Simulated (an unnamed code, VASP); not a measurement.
## Ge (amorphous Ge): VASP beside the unnamed code

Wanted: the spread between two codes on one cell, functional and k mesh. The cell is taken from a series of runs on this material, whose earlier steps may have relaxed, scaled, displaced or heated it; both programs get it as it stands.

Program: the unnamed code. Level of theory: plane waves, with VASP 6.6.1 beside it; PBE. Results are calculated unless marked as measured.

## (1) Set-up

The cell holds 61 atoms: 61 Ge. Its edges and angles: a = 11.207 Å, b = 11.207 Å, c = 11.207 Å, α = 90.0°, β = 90.0°, γ = 90.0°. As first built, before any earlier steps moved the atoms or strained the cell (in the runner's words): 61 atoms (61 Ge) placed at random at 5.23 g/cm^3, melted at 3500 K for 10 ps at fixed volume with the Tersoff potential (Tersoff, Phys. Rev. B 39, 5566 (1989)). Quenched from 3500 K to 300 K at 6 K/ps and fixed volume, annealed at 1300 K for 20 ps, held 5 ps.

## (2) the unnamed code: single point, PBE

The unnamed code runs on its default PAW (the set named soft_2) files.

With cell and atoms fixed, the geometry can't cause a difference; cores, projectors, grids and the points listed under the comparison can.

Contents of input.yaml:

```yaml
crystal:
  lattice:
    - [11.2075, 0.0, 0.0]
    - [0.0, 11.2075, 0.0]
    - [0.0, 0.0, 11.2075]
  atoms:
    - { symbol: Ge, position: [0.10753, 0.68397, 0.81275] }
    - { symbol: Ge, position: [0.00882, 0.98303, 0.35227] }
    - { symbol: Ge, position: [0.52455, 0.94572, 0.8079] }
    - { symbol: Ge, position: [0.25408, 0.14946, 0.88873] }
    - { symbol: Ge, position: [0.87834, 0.22258, 0.00567] }
    - { symbol: Ge, position: [0.59841, 0.00624, 0.50144] }
    - { symbol: Ge, position: [0.93324, 0.63668, 0.94247] }
    - { symbol: Ge, position: [0.09266, 0.32144, 0.42211] }
    - { symbol: Ge, position: [0.3912, 0.32656, 0.21997] }
    - { symbol: Ge, position: [0.39254, 0.0566, 0.46445] }
    - { symbol: Ge, position: [0.9014, 0.99869, 0.96309] }
    - { symbol: Ge, position: [0.41313, 0.28304, 0.46342] }
    - { symbol: Ge, position: [0.88451, 0.54042, 0.2919] }
    - { symbol: Ge, position: [0.67666, 0.88664, 0.6652] }
    - { symbol: Ge, position: [0.21763, 0.37472, 0.91324] }
    - { symbol: Ge, position: [0.75422, 0.21266, 0.37869] }
    - { symbol: Ge, position: [0.95532, 0.1352, 0.67324] }
    - { symbol: Ge, position: [0.74952, 0.69463, 0.35545] }
    - { symbol: Ge, position: [0.15772, 0.04845, 0.21053] }
    - { symbol: Ge, position: [0.47661, 0.14728, 0.86882] }
    - { symbol: Ge, position: [0.84643, 0.49192, 0.79129] }
    - { symbol: Ge, position: [0.52497, 0.46397, 0.362] }
    - { symbol: Ge, position: [0.5498, 0.66717, 0.27454] }
    - { symbol: Ge, position: [0.33135, 0.74085, 0.28433] }
    - { symbol: Ge, position: [0.03209, 0.55722, 0.11307] }
    - { symbol: Ge, position: [0.2457, 0.6385, 0.11119] }
    - { symbol: Ge, position: [0.25794, 0.9783, 0.61135] }
    - { symbol: Ge, position: [0.20891, 0.68384, 0.45252] }
    - { symbol: Ge, position: [0.89628, 0.60838, 0.61646] }
    - { symbol: Ge, position: [0.17246, 0.2629, 0.22517] }
    - { symbol: Ge, position: [0.34759, 0.84094, 0.7464] }
    - { symbol: Ge, position: [0.61282, 0.70168, 0.0636] }
    - { symbol: Ge, position: [0.68678, 0.3349, 0.07475] }
    - { symbol: Ge, position: [0.10694, 0.87301, 0.50369] }
    - { symbol: Ge, position: [0.24433, 0.80699, 0.95045] }
    - { symbol: Ge, position: [0.34589, 0.96618, 0.27904] }
    - { symbol: Ge, position: [0.69943, 0.69398, 0.56886] }
    - { symbol: Ge, position: [0.36, 0.45417, 0.05349] }
    - { symbol: Ge, position: [0.23562, 0.33029, 0.58143] }
    - { symbol: Ge, position: [0.67769, 0.01005, 0.29792] }
    - { symbol: Ge, position: [0.05895, 0.34707, 0.05809] }
    - { symbol: Ge, position: [0.50838, 0.20209, 0.077] }
    - { symbol: Ge, position: [0.13959, 0.99685, 0.99761] }
    - { symbol: Ge, position: [0.6279, 0.4868, 0.77578] }
    - { symbol: Ge, position: [0.61975, 0.26931, 0.75561] }
    - { symbol: Ge, position: [0.99617, 0.79496, 0.66782] }
    - { symbol: Ge, position: [0.61091, 0.21854, 0.54513] }
    - { symbol: Ge, position: [0.50645, 0.0023, 0.15239] }
    - { symbol: Ge, position: [0.81722, 0.79577, 0.04671] }
    - { symbol: Ge, position: [0.73085, 0.38644, 0.27147] }
    - { symbol: Ge, position: [0.03229, 0.52952, 0.45055] }
    - { symbol: Ge, position: [0.56963, 0.49686, 0.98121] }
    - { symbol: Ge, position: [0.46921, 0.85002, 0.99935] }
    - { symbol: Ge, position: [0.3452, 0.64609, 0.63033] }
    - { symbol: Ge, position: [0.53331, 0.55455, 0.584] }
    - { symbol: Ge, position: [0.17206, 0.15043, 0.6926] }
    - { symbol: Ge, position: [0.94691, 0.16354, 0.4595] }
    - { symbol: Ge, position: [0.2161, 0.50128, 0.73807] }
    - { symbol: Ge, position: [0.84063, 0.8679, 0.25935] }
    - { symbol: Ge, position: [0.86834, 0.94578, 0.74138] }
    - { symbol: Ge, position: [0.8373, 0.26825, 0.79856] }
kpoints:
  mp_grid: { grid: [1, 1, 1] }
hamiltonian:
  xc: pbe
scf:
  occupations: { method: fermi_dirac, width: 0.05 }
output:
  forces: true
  eigenvalues: true
  populations: true
  stress: true
```

On the command line:

```bash
$ dft run input.yaml --threads 4 --pin off --max-ram 8192MiB --backend cpu --events-out ev --progress --plain --runs-dir out
```

Numbers of over 12 decimals in the logs are rounded to 6 here.

What it wrote:

```text
Engine: dft, aarch64-unknown-linux-gnu
Pseudopotentials: kind: paw
Pseudopotential: Ge, paw, valence charge 14, recommended cutoff 420 eV (normal), Ge.paw
Functional definition: PBE
  parameter kappa = 0.804
  parameter beta = 0.066725
  exchange = pbe_x(kappa = kappa, mu = beta*pi^2/3)
  correlation = pbe_c(beta = beta)
Crystal: 61 atoms, lattice volume = 1407.752 Å³
Basis set: ecut = 420 eV, 27609 PW (Γ), exchange–correlation on 150×150×150 points (8 copies of the dense FFT grid, shifted against one another)
Bands: 513, of which v1, the nominal top of the filled ones, is band 427 counted from 1 (426 counted from 0)
Symmetry: 1 space group operations
Space group: P1 (ITA 1), of the structure as read, at distance tolerance 1.1e-4 Å
k-points: 1
Non-local potential: Ge, projectors of the file, l = 0: 2, l = 1: 2, l = 2: 3, l = 3: 1
PAW form: soft (Blöchl's): semilocal exchange-correlation on the pseudo side does not see the compensation charge
PAW one-centre angular grid: Ge, 590 points (default); XC on 64 Gauss nodes
Initial density: superposition of atomic densities (neutral atoms: chi_scale 0, normalization atom), corrected by the library's trained network
Initial wavefunctions: pseudopotential atomic-orbital guess
Functional: x = pbe(κ = 0.804, μ = 0.219515), c = pbe(β = 0.066725)
SCF iter   1: F=—  HF=-261977.935568 eV  |F-HF|=—  |Δ(HF+E_count)|=         —  Δρ=3.64e-3  dr2=4.51e-1  ethr=1.77e-3  ⟨swp⟩=6.0  Hψ=1814  notcnv=0
preconditioner: auto → LDOS  [metal: Δε(μ)=0.062 eV  Ē_g=22.270 eV  σ=0.050 eV  W_gap=0.30  n_scr=388 (ndim 8)  ℏωp=28.9 eV  f_vac=0.090  D(μ)=19.94/eV (n_scr^D=92)  β→1.0]
SCF iter   2: F=—  HF=-261977.858977 eV  |F-HF|=—  |Δ(HF+E_count)|=   7.66e-2  Δρ=2.20e-3  dr2=1.33e-1  ethr=5.29e-5  ⟨swp⟩=2.0  Hψ=1034  notcnv=0  defer=69
SCF iter   3: F=—  HF=-261977.817529 eV  |F-HF|=—  |Δ(HF+E_count)|=   4.14e-2  Δρ=5.89e-4  dr2=1.40e-2  ethr=1.56e-5  ⟨swp⟩=2.0  Hψ=888  notcnv=0  defer=69
SCF iter   4: F=—  HF=-261977.814156 eV  |F-HF|=—  |Δ(HF+E_count)|=   3.37e-3  Δρ=1.83e-4  dr2=1.27e-3  ethr=1.64e-6  ⟨swp⟩=2.0  Hψ=776  notcnv=0  defer=69
SCF iter   5: F=—  HF=-261977.814063 eV  |F-HF|=—  |Δ(HF+E_count)|=   9.27e-5  Δρ=6.92e-5  dr2=1.85e-4  ethr=1.49e-7  ⟨swp⟩=2.0  Hψ=867  notcnv=0  defer=69
SCF iter   6: F=—  HF=-261977.813993 eV  |F-HF|=—  |Δ(HF+E_count)|=   7.02e-5  Δρ=2.41e-5  dr2=2.59e-5  ethr=2.17e-8  ⟨swp⟩=2.0  Hψ=841  notcnv=0  defer=69
SCF iter   7: F=—  HF=-261977.813129 eV  |F-HF|=—  |Δ(HF+E_count)|=   8.63e-4  Δρ=1.02e-5  dr2=4.05e-6  ethr=3.04e-9  ⟨swp⟩=3.0  Hψ=1041  notcnv=0  defer=69
SCF iter   8: F=—  HF=-261977.813129 eV  |F-HF|=—  |Δ(HF+E_count)|=   2.97e-7  Δρ=4.33e-6  dr2=7.27e-7  ethr=4.74e-10  ⟨swp⟩=2.0  Hψ=762  notcnv=0  defer=69
SCF iter   9: F=—  HF=-261977.813129 eV  |F-HF|=—  |Δ(HF+E_count)|=   8.04e-8  Δρ=1.94e-6  dr2=1.43e-7  ethr=8.51e-11  ⟨swp⟩=3.0  Hψ=993  notcnv=0  defer=69
SCF iter  10: F=-261977.813129 eV  HF=-261977.813129 eV  |F-HF|=1.66e-8  |Δ(HF+E_count)|=   4.95e-9  Δρ=8.08e-7  dr2=2.19e-8  ethr=1.17e-11  ⟨swp⟩=8.0  Hψ=2085  notcnv=0
SCF 1 converged in 10 iterations: F = -261977.813129 eV  dr2 = 2.19e-8
  greatest PAW one-centre occupation: 0.998 electrons in one spin orbital (limit 2), on the Ge atom at site 21 (counted from 0), in its partial waves of l = 2
SCF converged after 10 iterations
Free energy (F): -261977.813129 eV
Harris-Foulkes:  -261977.813129 eV  (|F-HF|=1.66e-8)
Internal energy: -261977.649795 eV  (E = F + TS)
E sigma→0 (E₀):  -261977.731462 eV
Entropy (-TS):   -0.163334 eV (-2.678 meV/atom)
Fermi energy:    7.993825 eV
--- Per-component energies (eV) ---
  E_band       = -9305.365037
  E_kinetic    = 6807.535589
  E_local      = -154895.919536  (includes V_loc(G=0)·N_el)
  E_nonlocal   = 25505.334562
  E_hartree    = 68125.804890
  E_xc         = -4614.369648
  E_vxc        = -3945.828727  (∫ρ·V_xc dr)
  E_paw        = -123178.975126  (= ΣΔE_a)
  E_vpaw       = -19028.105141  (= ΣTr[D̂ρ^β])
  E_aug_tail   = 0.019512  (compensation charges beyond the density's cutoff)
  E_ewald      = -79727.080039
  E_smearing   = -0.163334  (= −TS)
  E_closure    = -0.000000  (closes the sum)
  Σ components = -261977.813129   (vs F -261977.813129, Δ=0.00e0)
--- Forces (eV/Å), atoms counted from 1 ---
  atom   1  Ge    -0.28873583     0.04250233     0.50096353
  atom   2  Ge    -0.42321945    -0.05732543    -0.37505465
  atom   3  Ge     0.13142980    -0.68846398     0.42214750
  atom   4  Ge     0.35184572     1.12277354    -0.16567701
  atom   5  Ge    -0.33379556     0.21180654     0.33506729
  atom   6  Ge     0.34577672    -0.27333862     0.05959170
  atom   7  Ge    -0.12114353     0.14022815    -0.39961504
  atom   8  Ge    -0.18142803    -0.03865556    -0.31865191
  atom   9  Ge    -0.30336420    -0.59775772     0.09679737
  atom  10  Ge    -0.40728783    -0.19383949     0.09174901
[...]
atom  27  Ge    -0.10277184     0.04997499    -0.67311191
  atom  28  Ge    -0.55570591    -0.29652300     0.51375167
  atom  29  Ge     0.30990169    -0.22220342    -0.55609731
  atom  30  Ge     0.38036782     0.41348808     0.28390340
  atom  31  Ge     0.03331905    -0.80664934     0.08464656
  atom  32  Ge    -0.01828858    -0.77821673    -0.07620267
  atom  33  Ge     0.11920607    -0.94692698    -0.60680775
  atom  34  Ge     0.47422168    -0.96818419    -0.18307662
  atom  35  Ge     0.11135763    -0.06822775    -0.08184245
  atom  36  Ge    -1.08895341    -0.62381047     0.04444080
  atom  37  Ge     0.26856436    -0.30242849    -0.40675226
  atom  38  Ge     0.28284704     1.32626099    -0.27366113
  atom  39  Ge    -0.23721974     0.29981549     0.66094872
  atom  40  Ge     0.08307184     0.46498935    -0.33871832
[...]
atom  54  Ge    -0.17694780     0.33189228     0.32468421
  atom  55  Ge     0.47599922    -0.38031717    -0.35856588
  atom  56  Ge    -0.59492861     0.40908983     0.30841340
  atom  57  Ge    -0.17153149    -0.03416704    -0.16187481
  atom  58  Ge    -0.03712846    -0.20568761    -0.48271260
  atom  59  Ge     0.04405057     0.09000124     0.03516832
  atom  60  Ge     0.12299665     0.98793717     0.88572328
  atom  61  Ge     0.17702702     0.55971829    -0.19571263
  max |Σ_I F_I| component: 1.98e-5 eV/Å
--- Stress (GPa, compression-positive) ---
        3.439343      -1.162068       0.969686
       -1.162068       3.938206      -1.303363
        0.969686      -1.303363       7.030578
  P = ⅓ Tr σ = 4.8027 GPa (48.027 kbar)
--- Band table (eV) ---
  k-point 0: bands = [... 423 lower, 7.6321, 7.7516, 7.8255, 7.9657, 8.0182, 8.1792, 8.4168, 8.7332, ... 82 higher]
--- Löwdin populations: 61 sites ---
  site symbol       q [e]
     0     Ge     13.9628
     1     Ge     13.9597
     2     Ge     13.9773
     3     Ge     14.0056
     4     Ge     14.0006
     5     Ge     13.9905
     6     Ge     13.9912
     7     Ge     13.9631
     8     Ge     14.0512
     9     Ge     13.9473
    10     Ge     13.9584
    11     Ge     13.9720
    12     Ge     13.9929
    13     Ge     13.9535
    14     Ge     13.9846
    15     Ge     13.9528
    16     Ge     13.9885
    17     Ge     13.9599
    18     Ge     13.9791
    19     Ge     13.9534
    20     Ge     13.9944
    21     Ge     13.9514
    22     Ge     14.0026
    23     Ge     13.9766
[...]
53     Ge     13.9387
    54     Ge     14.0153
    55     Ge     13.9807
    56     Ge     13.9767
    57     Ge     14.0274
    58     Ge     14.0005
    59     Ge     14.0080
    60     Ge     13.9328
  spilling = 0.001687 (of n_electrons = 854.000000)
```

Wall time 31 s (4 threads of Arm Neoverse V2, shared host); peak memory 2.1 GiB.

The run ends at a pressure of 4.80 GPa, with forces up to 1.4 eV/Å.

## (3) VASP: single point, PBE

The same cell, functional, mesh and smearing now go to VASP, with its own data sets.

Lines of VASP's logs that name or quote its potential files are left out.

Contents of INCAR:

```
SYSTEM = Ge
PREC = Accurate
ENCUT = 500
EDIFF = 1E-06
NELM = 120
ISMEAR = -1
SIGMA = 0.05
LREAL = Auto
ALGO = Normal
GGA = PE
NBANDS = 496
LORBIT = 11
LWAVE = .FALSE.
LCHARG = .FALSE.
ISIF = 2
LASPH = .TRUE.
GGA_COMPAT = .FALSE.
NCORE = 2
```

Contents of POSCAR:

```
Ge
1.0
   11.2075000000      0.0000000000      0.0000000000
    0.0000000000     11.2075000000      0.0000000000
    0.0000000000      0.0000000000     11.2075000000
Ge
61
Direct
    0.1075300000      0.6839700000      0.8127500000
    0.0088200000      0.9830300000      0.3522700000
    0.5245500000      0.9457200000      0.8079000000
    0.2540800000      0.1494600000      0.8887300000
    0.8783400000      0.2225800000      0.0056700000
    0.5984100000      0.0062400000      0.5014400000
    0.9332400000      0.6366800000      0.9424700000
    0.0926600000      0.3214400000      0.4221100000
    0.3912000000      0.3265600000      0.2199700000
    0.3925400000      0.0566000000      0.4644500000
    0.9014000000      0.9986900000      0.9630900000
    0.4131300000      0.2830400000      0.4634200000
    0.8845100000      0.5404200000      0.2919000000
    0.6766600000      0.8866400000      0.6652000000
    0.2176300000      0.3747200000      0.9132400000
    0.7542200000      0.2126600000      0.3786900000
    0.9553200000      0.1352000000      0.6732400000
    0.7495200000      0.6946300000      0.3554500000
    0.1577200000      0.0484500000      0.2105300000
    0.4766100000      0.1472800000      0.8688200000
    0.8464300000      0.4919200000      0.7912900000
    0.5249700000      0.4639700000      0.3620000000
    0.5498000000      0.6671700000      0.2745400000
    0.3313500000      0.7408500000      0.2843300000
    0.0320900000      0.5572200000      0.1130700000
    0.2457000000      0.6385000000      0.1111900000
    0.2579400000      0.9783000000      0.6113500000
    0.2089100000      0.6838400000      0.4525200000
    0.8962800000      0.6083800000      0.6164600000
    0.1724600000      0.2629000000      0.2251700000
    0.3475900000      0.8409400000      0.7464000000
    0.6128200000      0.7016800000      0.0636000000
    0.6867800000      0.3349000000      0.0747500000
    0.1069400000      0.8730100000      0.5036900000
    0.2443300000      0.8069900000      0.9504500000
    0.3458900000      0.9661800000      0.2790400000
    0.6994300000      0.6939800000      0.5688600000
    0.3600000000      0.4541700000      0.0534900000
    0.2356200000      0.3302900000      0.5814300000
    0.6776900000      0.0100500000      0.2979200000
    0.0589500000      0.3470700000      0.0580900000
    0.5083800000      0.2020900000      0.0770000000
    0.1395900000      0.9968500000      0.9976100000
    0.6279000000      0.4868000000      0.7757800000
    0.6197500000      0.2693100000      0.7556100000
    0.9961700000      0.7949600000      0.6678200000
    0.6109100000      0.2185400000      0.5451300000
    0.5064500000      0.0023000000      0.1523900000
    0.8172200000      0.7957700000      0.0467100000
    0.7308500000      0.3864400000      0.2714700000
    0.0322900000      0.5295200000      0.4505500000
    0.5696300000      0.4968600000      0.9812100000
    0.4692100000      0.8500200000      0.9993500000
    0.3452000000      0.6460900000      0.6303300000
    0.5333100000      0.5545500000      0.5840000000
    0.1720600000      0.1504300000      0.6926000000
    0.9469100000      0.1635400000      0.4595000000
    0.2161000000      0.5012800000      0.7380700000
    0.8406300000      0.8679000000      0.2593500000
    0.8683400000      0.9457800000      0.7413800000
    0.8373000000      0.2682500000      0.7985600000
```

Contents of KPOINTS:

```
Automatic mesh
0
Gamma
1 1 1
0 0 0
```

Potentials, in the order of the species: Ge_d (PBE family, release 64).

On the command line:

```bash
$ mpirun -np 8 vasp_gam
```

What it wrote:

```text
[banner, memory and clock lines left out]
running    8 mpi-ranks, on    1 nodes
[...]
LDA part: xc-table for (Slater+PW92), standard interpolation
 POSCAR, INCAR and KPOINTS ok, starting setup
[...]
entering main loop
       N       E                     dE             d eps       ncg     rms          rms(c)
DAV:   1     0.177256096369E+05    0.17726E+05   -0.34108E+05  1016   0.537E+03
DAV:   2     0.424270933192E+04   -0.13483E+05   -0.12961E+05   992   0.122E+03
DAV:   3     0.633411159724E+03   -0.36093E+04   -0.34781E+04   992   0.330E+02
DAV:   4    -0.168315335818E+03   -0.80173E+03   -0.73450E+03  1096   0.142E+02
[...]
DAV:  17    -0.259416027463E+03   -0.79665E-05   -0.68065E-05  1600   0.430E-02    0.300E-03
DAV:  18    -0.259416032340E+03   -0.48778E-05   -0.46784E-05   952   0.203E-02    0.297E-03
DAV:  19    -0.259416032295E+03    0.45489E-07   -0.22077E-06   696   0.143E-02
   1 F= -.25941603E+03 E0= -.25933431E+03  d E =-.163437E+00
```

Parts of OUTCAR (step 3):

```text
  Total       29.1853831     33.5558381     60.6759598    -10.1961689    -11.4616155      8.5129779
  in kB       33.2161841     38.1902438     69.0559326    -11.6043645    -13.0445823      9.6887076
  external PRESSURE =      46.8207868 kB  Pullay stress =       0.0000000 kB

 POSITION                                       TOTAL-FORCE (eV/Angst)
 -----------------------------------------------------------------------------------
      1.20514      7.66559      9.10890        -0.292951      0.043800      0.498725
      0.09885     11.01731      3.94807        -0.419454     -0.057570     -0.371521
      5.87889     10.59916      9.05454         0.130564     -0.691216      0.420707
      2.84760      1.67507      9.96044         0.349001      1.124905     -0.169842
      9.84400      2.49457      0.06355        -0.335063      0.213267      0.331401
      6.70668      0.06993      5.61989         0.344097     -0.272238      0.061155
     10.45929      7.13559     10.56273        -0.120032      0.138920     -0.394269
      1.03849      3.60254      4.73080        -0.181383     -0.037445     -0.317417
      4.38437      3.65992      2.46531        -0.306006     -0.596711      0.090604
      4.39939      0.63434      5.20532        -0.410297     -0.202352      0.090499
     10.10244     11.19282     10.79383         0.237865     -0.607462     -0.353738
      4.63015      3.17217      5.19378         0.617364      0.208937      0.070998
      9.91315      6.05676      3.27147         0.562423      0.011912     -0.739356
      7.58367      9.93702      7.45523        -0.050522      0.240571      0.167947
[...]
-----------------------------------------------------------------------------------
    total drift:                               -0.001169     -0.004641     -0.017802

  FREE ENERGIE OF THE ION-ELECTRON SYSTEM (eV)
  ---------------------------------------------------
  free  energy   TOTEN  =      -259.4160322948 eV

  energy  without entropy=     -259.2525957578  energy(sigma->0) =     -259.33431403

[... 3 further parts left out ...]
[key lines of the parts left out:]
E-fermi :   4.4769
```

The run ends at a pressure of 4.68 GPa, with forces up to 1.4 eV/Å.

## (4) Side by side

Known differences besides the potentials themselves: the cutoff is 420 eV in the unnamed code and 500 eV in VASP (PREC = Accurate, projectors in real space). Total energies have different zeros and are not compared.

Compared:

```
      quantity  unnamed  VASP  difference
pressure (GPa)    4.80  4.68       +0.12
```

Forces on 8 of the 61 atoms, those with the largest forces and the largest differences (eV/Å; atoms numbered as in POSCAR):

```
atom        unnamed x, y, z           VASP x, y, z
 Ge4   0.352, 1.123, -0.166   0.349, 1.125, -0.170
Ge10  -0.407, -0.194, 0.092  -0.410, -0.202, 0.090
Ge16   0.014, -1.234, 0.272   0.016, -1.227, 0.267
Ge18   -0.164, 1.017, 0.603   -0.163, 1.017, 0.603
Ge36  -1.089, -0.624, 0.044  -1.086, -0.619, 0.044
Ge38   0.283, 1.326, -0.274   0.281, 1.327, -0.272
Ge50   -0.617, 1.133, 0.572   -0.616, 1.123, 0.570
Ge60    0.123, 0.988, 0.886    0.122, 0.986, 0.882
```

The forces differ by 2.6 meV/Å r.m.s., which is 0.6 % of the r.m.s. force of 0.442 eV/Å (both taken over all components).

## (5) Results

```
r.m.s. force difference (single point, PBE) : 0.59 % of the r.m.s. force
```

What this shows: The r.m.s. force difference is 0.59 % of the r.m.s. force (single point, PBE), within the 3 % picked in this series as the mark of a large difference. How closely two codes agree says nothing of how well the functional describes the real material.

[Lines on the potential files, build, host, timing and source positions are cut from VASP's logs without a mark.]

[Logs are printed without paths, hosts, clocks, repeated set-up lines and the standing remarks that a program may print on its own settings, such as how far it seeks lower states.]

[Hosts, paths, dates, database ids (printed as entryN), source tags and the programs' standing remarks are cut or masked in the printed files.]

[VASP runs that did not converge can be left out without a line of their own.]
